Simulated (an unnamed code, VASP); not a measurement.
**AlHO2 in two plane-wave programs**

Aim: how closely do two programs agree when they are given the same cell, functional and k mesh? The structure shown is the end of the unnamed-code relaxation below.

Method: plane waves, with VASP 6.6.1 beside it; single point at PBE with D3(BJ) and single point at PBE, in the unnamed code.

### Step 1. The structure

It takes space group Cmc2_1 (No. 36, orthorhombic). The conventional cell has a = 2.876 Å, b = 11.961 Å, c = 3.722 Å, α = 90.00°, β = 90.00°, γ = 90.00°. Al has 6 O at 1.89 to 1.96 Å nearest. Nearest to O lie 2 H at 1.01 to 1.61 Å and 2 Al at 1.90 Å. Nearest to O lie 4 Al at 1.89 to 1.96 Å. H has 1 O at 1.01 Å nearest. Farther neighbours and most contacts between anions are not listed.

### Step 2. The unnamed code: relaxation, PBE with D3(BJ)

The unnamed code runs on its default PAW (the set named soft_2) files.

This run makes the geometry at which the two programs are then compared.

input.yaml

```yaml
crystal:
  lattice:
    - [1.438, -6.12, 0.0]
    - [1.438, 6.12, 0.0]
    - [0.0, 0.0, 3.709]
  atoms:
    - { symbol: Al, position: [0.6834, 0.3166, 0.75] }
    - { symbol: Al, position: [0.3166, 0.6834, 0.25] }
    - { symbol: O, position: [0.0818, 0.9182, 0.7344] }
    - { symbol: O, position: [0.9182, 0.0818, 0.2344] }
    - { symbol: O, position: [0.2901, 0.7099, 0.7313] }
    - { symbol: O, position: [0.7099, 0.2901, 0.2313] }
    - { symbol: H, position: [0.0202, 0.9798, 0.8804] }
    - { symbol: H, position: [0.9798, 0.0202, 0.3804] }
kpoints:
  mp_grid: { grid: [6, 6, 5] }
scf:
  occupations: { method: fermi_dirac, width: 0.05 }
hamiltonian:
  xc: pbe
  dispersion: d3bj
output:
  forces: true
  stress: true
relax:
  f_tol: 0.015
  max_steps: 150
  escape_saddle: false
  cell: { stress_tol: 0.1, fix: [] }
```

Started as:

```
dft run input.yaml --threads 4 --pin off --max-ram 6144MiB --backend cpu --events-out ev --progress --plain --runs-dir out
```

Numbers of over 12 decimals in the logs are rounded to 6 here.

Log:

```text
basis.fft_grid_basis auto: the FFT boxes are laid along the combinations [[1, 1, 0], [0, 1, 0], [0, 0, 1]] of the cell's own vectors, 2.876, 6.287 and 3.709 Å long. The dense box has 20×45×25 points. Along the cell's own vectors, as sized, it would have 45×45×25, 2.25 times as many. Of the 4 symmetry operations that the crystal satisfies within crystal.symmetry.tolerance (time reversal apart; of a slab, those that ke [...]
Engine: dft, aarch64-unknown-linux-gnu
Pseudopotentials: kind: paw
Pseudopotential: Al, paw, valence charge 3, recommended cutoff 420 eV (normal), Al.paw
Pseudopotential: O, paw, valence charge 6, recommended cutoff 420 eV (normal), O.paw
Pseudopotential: H, paw, valence charge 1, recommended cutoff 420 eV (normal), H.paw
Functional definition: PBE
  parameter kappa = 0.804
  parameter beta = 0.066725
  exchange = pbe_x(kappa = kappa, mu = beta*pi^2/3)
  correlation = pbe_c(beta = beta)
Crystal: 8 atoms, lattice volume = 65.283 Å³
Basis set: ecut = 420 eV, 1277 PW (Γ), FFT grids on a1+a2, a2, a3, exchange–correlation on 40×90×50 points (8 copies of the dense FFT grid, shifted against one another)
Bands: 24, of which v1, the nominal top of the filled ones, is band 16 counted from 1 (15 counted from 0)
Symmetry: 4 space group operations
Space group: Cmc21 (ITA 36), of the structure as read, at distance tolerance 4.0e-5 Å
k-points: 39 of 180 (time reversal used)
Non-local potential: Al, projectors of the file, l = 0: 2, l = 1: 2, l = 2: 1
Non-local potential: O, projectors of the file, l = 0: 2, l = 1: 2, l = 2: 1
Non-local potential: H, projectors of the file, l = 0: 2, l = 1: 1
PAW form: soft (Blöchl's): semilocal exchange-correlation on the pseudo side does not see the compensation charge
PAW one-centre angular grid: Al, 110 points (default); XC on 64 Gauss nodes
PAW one-centre angular grid: O, 110 points (default); XC on 64 Gauss nodes
PAW one-centre angular grid: H, 110 points (default); XC on 64 Gauss nodes
Initial density: superposition of atomic densities (neutral atoms: chi_scale 0, normalization atom), corrected by the library's trained network
Initial wavefunctions: pseudopotential atomic-orbital guess
Functional: x = pbe(κ = 0.804, μ = 0.219515), c = pbe(β = 0.066725)
SCF iter   1: F=—  HF=-3385.732291 eV  |F-HF|=—  |Δ(HF+E_count)|=         —  Δρ=1.89e-3  dr2=1.74e-3  ethr=1.77e-3  ⟨swp⟩=6.1  Hψ=4851  notcnv=0  defer=7
preconditioner: auto → none  [insulator: Δε(μ)=5.486 eV  Ē_g=18.156 eV  σ=0.050 eV  W_gap=1.00  n_scr=14 (ndim 8)  ℏωp=26.0 eV  f_vac=0.047  D(μ)=0.00/eV (n_scr^D=0)  ε∞_Penn≈3.1]
SCF iter   2: F=—  HF=-3385.732098 eV  |F-HF|=—  |Δ(HF+E_count)|=   1.93e-4  Δρ=1.03e-3  dr2=2.74e-4  ethr=5.45e-6  ⟨swp⟩=2.5  Hψ=1922  notcnv=0  defer=47
SCF iter   3: F=—  HF=-3385.731798 eV  |F-HF|=—  |Δ(HF+E_count)|=   2.99e-4  Δρ=4.59e-4  dr2=5.40e-5  ethr=8.58e-7  ⟨swp⟩=2.0  Hψ=1320  notcnv=0  defer=47
SCF iter   4: F=—  HF=-3385.731773 eV  |F-HF|=—  |Δ(HF+E_count)|=   2.57e-5  Δρ=1.61e-4  dr2=9.76e-6  ethr=1.69e-7  ⟨swp⟩=2.1  Hψ=1458  notcnv=0  defer=47
SCF iter   5: F=—  HF=-3385.731768 eV  |F-HF|=—  |Δ(HF+E_count)|=   4.98e-6  Δρ=4.12e-5  dr2=5.07e-7  ethr=3.05e-8  ⟨swp⟩=2.4  Hψ=1449  notcnv=0  defer=47
SCF iter   6: F=-3385.731768 eV  HF=-3385.731768 eV  |F-HF|=3.13e-8  |Δ(HF+E_count)|=   1.52e-7  Δρ=1.58e-5  dr2=7.30e-8  ethr=3.13e-10  ⟨swp⟩=5.5  Hψ=3304  notcnv=0
SCF 1 converged in 6 iterations: F = -3385.731768 eV  dr2 = 7.30e-8
  greatest PAW one-centre occupation: 0.863 electrons in one spin orbital (limit 2), on the O atom at site 3 (counted from 0), in its partial waves of l = 0
relax step   1: F+E_penalty+E_count = -3385.73176797 eV  Δ(F+E_penalty+E_count) = +0.000e0 eV  max|allowed force component| = 2.387e0 eV/Å  Δτ_max = 0.0000 Å  P = +5.999 GPa  Ω = 65.283 Å³  (6 SCF iters, dr2 threshold 1.00e-7 eV, accepted)
[...]
relax step   8: F+E_penalty+E_count = -3386.05798465 eV  Δ(F+E_penalty+E_count) = -1.153e-4 eV  max|allowed force component| = 8.464e-3 eV/Å  Δτ_max = 0.0013 Å  P = -0.052 GPa  Ω = 64.148 Å³  energy of the carried Pulay correction = +6.191e-3 eV  (5 SCF iters, dr2 threshold 1.65e-8 eV, accepted)
[...]
relax step   9: F+E_penalty+E_count = -3386.05289674 eV  Δ(F+E_penalty+E_count) = +5.088e-3 eV  max|allowed force component| = 8.067e-3 eV/Å  Δτ_max = 0.0000 Å  P = -0.188 GPa  Ω = 64.148 Å³  stress off target by 3.65e-1 GPa  SCF on the basis re-selected at this cell (its energy is not comparable with the rows above)  (6 SCF iters)
[...]
relax step  10: F+E_penalty+E_count = -3386.05371572 eV  Δ(F+E_penalty+E_count) = -8.190e-4 eV  max|allowed force component| = 7.023e-3 eV/Å  Δτ_max = 0.0032 Å  P = +0.010 GPa  Ω = 64.025 Å³  energy of the carried Pulay correction = +6.938e-4 eV  (4 SCF iters, dr2 threshold 3.33e-7 eV, accepted)
[...]
relax step  11: F+E_penalty+E_count = -3386.05311673 eV  Δ(F+E_penalty+E_count) = +5.990e-4 eV  max|allowed force component| = 6.806e-3 eV/Å  Δτ_max = 0.0000 Å  P = -0.001 GPa  Ω = 64.025 Å³  stress off target by 3.22e-2 GPa  SCF on the basis re-selected at this cell (its energy is not comparable with the rows above)  (5 SCF iters)
basis re-selected at this cell: Δ(F+E_penalty+E_count) = +5.990e-4 eV, ΔP = -0.011 GPa vs the last step (what re-selecting the basis moved, of the pressure what is left beyond the Pulay correction that the steps carried, after the strain that the cell walked since its last selection, with what the two solves' SCF thresholds leave and, on support functions, any second-order correction that the steps lacked; it is no m [...]
SCF converged after 5 iterations
Free energy (F): -3386.053117 eV
Harris-Foulkes:  -3386.053117 eV  (|F-HF|=3.41e-11)
Internal energy: -3386.053117 eV  (E = F + TS)
E sigma→0 (E₀):  -3386.053117 eV
Fermi energy:    8.018578 eV
--- Per-component energies (eV) ---
  E_band       = -52.700951
  E_kinetic    = 794.655249
  E_local      = -1612.399887  (includes V_loc(G=0)·N_el)
  E_nonlocal   = 213.367012
  E_hartree    = 585.645769
  E_xc         = -398.002373
  E_vxc        = -465.170981  (∫ρ·V_xc dr)
  E_paw        = -1570.624143  (= ΣΔE_a)
  E_vpaw       = -154.451700  (= ΣTr[D̂ρ^β])
  E_aug_tail   = 0.007868  (compensation charges beyond the density's cutoff)
  E_ewald      = -1397.482205
  E_disp       = -1.220406  (pairwise vdW)
  E_smearing   = -0.000000  (= −TS)
  E_closure    = -0.000000  (closes the sum)
  Σ components = -3386.053117   (vs F -3386.053117, Δ=0.00e0)
--- Forces (eV/Å), atoms counted from 1 ---
  atom   1  Al     0.00000000    -0.00680598    -0.00039603
  atom   2  Al     0.00000000     0.00680598    -0.00039603
  atom   3  O      0.00000000     0.00002028    -0.00136456
  atom   4  O      0.00000000    -0.00002028    -0.00136456
  atom   5  O     -0.00000000     0.00005457    -0.00012888
  atom   6  O     -0.00000000    -0.00005457    -0.00012888
  atom   7  H      0.00000000     0.00191748     0.00190428
  atom   8  H      0.00000000    -0.00191748     0.00190428
  max |Σ_I F_I| component: 2.96e-5 eV/Å
--- Stress (GPa, compression-positive) ---
        0.003660       0.000000       0.000000
        0.000000      -0.032183       0.000000
        0.000000       0.000000       0.024315
  P = ⅓ Tr σ = -0.0014 GPa (-0.014 kbar)
--- Relaxed structure (9 steps of the walk, 9 accepted, 2 SCFs on fresh bases) ---
  F+E_penalty+E_count = -3386.05311673 eV   max|allowed force component| = 6.806e-3 eV/Å   (the final SCF, on the basis selected at the relaxed cell)
  cell:  # Å, volume = 64.0249 Å³
    - [1.438222, -5.980585, 0.0]
    - [1.438222, 5.980585, 0.0]
    - [0.0, 0.0, 3.721767]
  atoms:
    - { symbol: Al, position: [0.680389, 0.319611, 0.726853] }
    - { symbol: Al, position: [0.319611, 0.680389, 0.226853] }
    - { symbol: O, position: [0.076698, 0.923302, 0.722335] }
    - { symbol: O, position: [0.923302, 0.076698, 0.222335] }
    - { symbol: O, position: [0.291516, 0.708484, 0.727365] }
    - { symbol: O, position: [0.708484, 0.291516, 0.227365] }
    - { symbol: H, position: [0.019016, 0.980984, 0.919547] }
    - { symbol: H, position: [0.980984, 0.019016, 0.419547] }
```

The job ended after 12 s (4 threads of Arm Neoverse V2, shared host; peak memory 0.4 GiB).

### Step 3. VASP: single point, PBE with D3(BJ)

The same cell, functional, mesh and smearing now go to VASP, with its own data sets and cutoff.

Lines of VASP's logs that name or quote its potential files are left out.

INCAR

```
SYSTEM = AlHO2
PREC = Accurate
ENCUT = 520
EDIFF = 1E-06
NELM = 100
ISMEAR = -1
SIGMA = 0.05
LREAL = .FALSE.
ALGO = Normal
GGA = PE
IVDW = 12
NBANDS = 24
LORBIT = 11
LWAVE = .FALSE.
LCHARG = .FALSE.
KPAR = 2
ISIF = 2
```

POSCAR

```
AlHO2
1.0
    1.4382219255     -5.9805847054      0.0000000000
    1.4382219255      5.9805847054      0.0000000000
    0.0000000000      0.0000000000      3.7217672233
Al O H
2 4 2
Direct
    0.6803887642      0.3196112358      0.7268525620
    0.3196112358      0.6803887642      0.2268525620
    0.0766980778      0.9233019222      0.7223353169
    0.9233019222      0.0766980778      0.2223353169
    0.2915156667      0.7084843333      0.7273650659
    0.7084843333      0.2915156667      0.2273650659
    0.0190164881      0.9809835119      0.9195470552
    0.9809835119      0.0190164881      0.4195470552
```

KPOINTS

```
Automatic mesh
0
Gamma
6 6 5
0 0 0
```

PAW data sets: Al, O and H (PBE family, release 64).

Started as:

```
mpirun -np 2 vasp_std
```

Log:

```text
[banner, memory and clock lines left out]
running    2 mpi-ranks, on    1 nodes
 distrk:  each k-point on    1 cores,    2 groups
 distr:  one band on    1 cores,    1 groups

 POSCAR found type information on POSCAR AlO H
 POSCAR found :  3 types and       8 ions
 LDA part: xc-table for (Slater+PW92), standard interpolation
 POSCAR, INCAR and KPOINTS ok, starting setup
 FFT: planning ... GRIDC
 FFT: planning ... GRID_SOFT
 FFT: planning ... GRID
 WAVECAR not read
 entering main loop
       N       E                     dE             d eps       ncg     rms          rms(c)
DAV:   1     0.144766954848E+03    0.14477E+03   -0.16648E+04  1872   0.124E+03
DAV:   2    -0.496390189353E+02   -0.19441E+03   -0.18724E+03  2552   0.274E+02
DAV:   3    -0.578930827745E+02   -0.82541E+01   -0.82262E+01  2488   0.573E+01
DAV:   4    -0.579594618120E+02   -0.66379E-01   -0.66368E-01  2168   0.602E+00
DAV:   5    -0.579603451822E+02   -0.88337E-03   -0.88331E-03  2488   0.691E-01    0.143E+01
DAV:   6    -0.525136794738E+02    0.54467E+01   -0.17300E+01  2392   0.276E+01    0.485E+00
DAV:   7    -0.524811930654E+02    0.32486E-01   -0.68674E-01  2416   0.545E+00    0.283E+00
DAV:   8    -0.524599274762E+02    0.21266E-01   -0.93277E-02  2488   0.300E+00    0.610E-01
DAV:   9    -0.524620466197E+02   -0.21191E-02   -0.24218E-02  2472   0.142E+00    0.228E-01
DAV:  10    -0.524631742354E+02   -0.11276E-02   -0.31117E-03  2128   0.385E-01    0.131E-01
DAV:  11    -0.524635868525E+02   -0.41262E-03   -0.12150E-03  2152   0.247E-01    0.432E-02
DAV:  12    -0.524635900524E+02   -0.31999E-05   -0.12876E-04  2464   0.112E-01    0.187E-02
DAV:  13    -0.524635929821E+02   -0.29297E-05   -0.63139E-05  2296   0.641E-02    0.109E-02
DAV:  14    -0.524635926882E+02    0.29383E-06   -0.11657E-05  2136   0.311E-02    0.398E-03
DAV:  15    -0.524635928960E+02   -0.20780E-06   -0.14932E-06  1680   0.101E-02
   1 F= -.53683761E+02 E0= -.53683761E+02  d E =-.100853E-09
```

Parts of OUTCAR (step 3):

```text
ion  position               nearest neighbor table
   1  0.680  0.320  0.727-   6 1.89   6 1.89   3 1.90   3 1.90   5 1.96   5 1.96   2 2.88   2 2.88
                             2 2.88   2 2.88
   2  0.320  0.680  0.227-   5 1.89   5 1.89   4 1.90   4 1.90   6 1.96   6 1.96   1 2.88   1 2.88
                             1 2.88   1 2.88
   3  0.077  0.923  0.722-   7 1.01   1 1.90   1 1.90
   4  0.923  0.077  0.222-   8 1.01   2 1.90   2 1.90
   5  0.292  0.708  0.727-   2 1.89   2 1.89   1 1.96   1 1.96
   6  0.708  0.292  0.227-   1 1.89   1 1.89   2 1.96   2 1.96
   7  0.019  0.981  0.920-   3 1.01
   8  0.981  0.019  0.420-   4 1.01

  LATTYP: Found a base centered orthorhombic cell.
 ALAT       =     2.8764438510
 B/A-ratio  =     4.1583184065
 C/A-ratio  =     1.2938779326

 Subroutine GETGRP returns: Found  4 space group operations
 (whereof  2 operations were pure point group operations)

The static configuration has the point symmetry C_1h.
 The point group associated with its full space group is C_2v.

 Found     39 irreducible k-points:

   k-points           NKPTS =     39   k-points in BZ     NKDIM =     39   number of bands    NBANDS=     24

   dimension x,y,z NGX =    48 NGY =   48 NGZ =   28
   dimension x,y,z NGXF=    96 NGYF=   96 NGZF=   56

   ENCUT  =  520.0 eV  38.22 Ry    6.18 a.u.  11.44 11.44  6.92*2*pi/ulx,y,z

   NELECT =      32.0000    total number of electrons

 k-points in reciprocal lattice and weights: Automatic mesh
   0.00000000  0.00000000  0.00000000       0.006
   0.16666667  0.00000000  0.00000000       0.022
   0.33333333  0.00000000  0.00000000       0.022
   0.50000000  0.00000000  0.00000000       0.011
   0.16666667  0.16666667  0.00000000       0.011
   0.33333333  0.16666667  0.00000000       0.022
   0.50000000  0.16666667  0.00000000       0.022
  -0.33333333  0.16666667  0.00000000       0.022
  -0.16666667  0.16666667  0.00000000       0.011
[...]
-0.33333333  0.33333333  0.40000000       0.022
   0.50000000  0.50000000  0.40000000       0.011

 average (electrostatic) potential at core
       1 -74.1224       2 -74.1224       3 -70.3863       4 -70.3863       5 -69.4986
       6 -69.4986       7 -33.8328       8 -33.8328

 E-fermi :   4.7634

 k-point     1 :       0.0000    0.0000    0.0000
  band No.  band energies     occupation
    ...
     12       1.6575      2.00000
     13       2.4466      2.00000
     14       3.0007      2.00000
     15       3.0609      2.00000
     16       3.7419      2.00000
     17       9.1873      0.00000
     18      12.7733      0.00000
     19      13.2351      0.00000
     20      13.7518      0.00000
     21      15.6083      0.00000
    ...

 k-point     2 :       0.1667    0.0000    0.0000
  band No.  band energies     occupation
    ...
     12       1.7358      2.00000
     13       1.9223      2.00000
     14       2.7158      2.00000
     15       2.9831      2.00000
     16       3.1126      2.00000
     17      10.2481      0.00000
     18      13.4899      0.00000
     19      13.8016      0.00000
     20      14.2136      0.00000
     21      15.6798      0.00000
    ...

 k-point     3 :       0.3333    0.0000    0.0000
  band No.  band energies     occupation
    ...
     12       1.3673      2.00000
     13       1.5431      2.00000
     14       2.1989      2.00000
     15       2.6319      2.00000
     16       2.9625      2.00000
     17      12.0752      0.00000
     18      13.6561      0.00000
     19      14.1729      0.00000
     20      14.9633      0.00000
     21      15.2408      0.00000
    ...

 Edisp (eV)   -1.22017

  Total      -0.07318    -0.02298    -0.02297     0.00000     0.00000     0.00000
  in kB      -1.83123    -0.57510    -0.57470     0.00000     0.00000     0.00000
  external pressure =       -0.99 kB  Pullay stress =        0.00 kB

  energy-cutoff  :      520.00
  volume of cell :       64.02
      direct lattice vectors                 reciprocal lattice vectors
     1.438221925 -5.980584705  0.000000000     0.347651493 -0.083603866  0.000000000
     1.438221925  5.980584705  0.000000000     0.347651493  0.083603866  0.000000000
     0.000000000  0.000000000  3.721767223     0.000000000  0.000000000  0.268689561

 POSITION                                       TOTAL-FORCE (eV/Angst)
 -----------------------------------------------------------------------------------
      1.43822     -2.15766      2.70518         0.000000      0.012796     -0.013902
      1.43822      2.15766      0.84429         0.000000     -0.012796     -0.013902
      1.43822      5.06319      2.68836         0.000000     -0.058041     -0.052802
      1.43822     -5.06319      0.82748         0.000000      0.058041     -0.052802
      1.43822      2.49372      2.70708         0.000000     -0.000399     -0.002238
      1.43822     -2.49372      0.84620         0.000000      0.000399     -0.002238
      1.43822      5.75313      3.42234         0.000000      0.081806      0.068942
      1.43822     -5.75313      1.56146         0.000000     -0.081806      0.068942
 -----------------------------------------------------------------------------------
    total drift:                               -0.000000     -0.000000     -0.001162

  FREE ENERGIE OF THE ION-ELECTRON SYSTEM (eV)
  ---------------------------------------------------
  free  energy   TOTEN  =       -53.6837605517 eV

  energy  without entropy=      -53.6837605516  energy(sigma->0) =      -53.68376055

 total charge
# of ion       s       p       d       tot
------------------------------------------
    1        0.306   0.393   0.000   0.700
    2        0.306   0.393   0.000   0.700
    3        1.550   3.658   0.000   5.208
    4        1.550   3.658   0.000   5.208
    5        1.548   3.631   0.000   5.180
    6        1.548   3.631   0.000   5.180
    7        0.562   0.124   0.000   0.686
    8        0.562   0.124   0.000   0.686
--------------------------------------------------
tot          7.932  15.614   0.000  23.546

[... 3 further parts left out ...]
```

The run ends at a pressure of -0.10 GPa, with forces up to 0.11 eV/Å.

### Step 4. Comparison

Known differences besides the PAW data sets themselves: the cutoff is 420 eV in the unnamed code and 520 eV in VASP; VASP leaves aspherical gradient terms in its spheres out (LASPH is not set), the unnamed code keeps them; the unnamed code's pressure holds a Pulay correction, VASP's none. Total energies have different zeros and are not compared.

The two programs side by side:

| quantity | unnamed code | VASP | difference |
| --- | --- | --- | --- |
| pressure (GPa) | 0.00 | -0.10 | +0.10 |
| gap on the k mesh (eV) | 5.449 | 5.441 | +0.008 |

Forces (eV/Å; atoms numbered as in POSCAR):

| atom | unnamed code x, y, z | VASP x, y, z |
| --- | --- | --- |
| Al1 | 0.000, -0.007, 0.000 | 0.000, 0.013, -0.014 |
| Al2 | 0.000, 0.007, 0.000 | 0.000, -0.013, -0.014 |
| O3 | 0.000, 0.000, -0.001 | 0.000, -0.058, -0.053 |
| O4 | 0.000, 0.000, -0.001 | 0.000, 0.058, -0.053 |
| O5 | 0.000, 0.000, 0.000 | 0.000, 0.000, -0.002 |
| O6 | 0.000, 0.000, 0.000 | 0.000, 0.000, -0.002 |
| H7 | 0.000, 0.002, 0.002 | 0.000, 0.082, 0.069 |
| H8 | 0.000, -0.002, 0.002 | 0.000, -0.082, 0.069 |

The forces differ by 38 meV/Å r.m.s., which is 98.6 % of the r.m.s. force of 0.04 eV/Å (both taken over all components).

### Step 5. Further runs

The difference is large enough to ask for its cause, so further runs change the set-up of one program at a time, as the table lists.

| run | r.m.s. force difference (meV/Å) |
| --- | --- |
| as above | 38 |
| VASP with the data sets Al_GW, O_GW and H_GW and a cutoff of 670 eV | 24 |
| VASP with the data sets Al, O_h and H_h and a cutoff of 1230 eV | 7.0 |

[end of part 1 of 2]

[Lines on the potential files, build, host, timing and source positions are cut from VASP's logs without a mark.]

[Logs are printed without paths, hosts, clocks, repeated set-up lines and the standing remarks that a program may print on its own settings, such as how far it seeks lower states.]

[Hosts, paths, dates, database ids (printed as entryN), source tags and the programs' standing remarks are cut or masked in the printed files.]
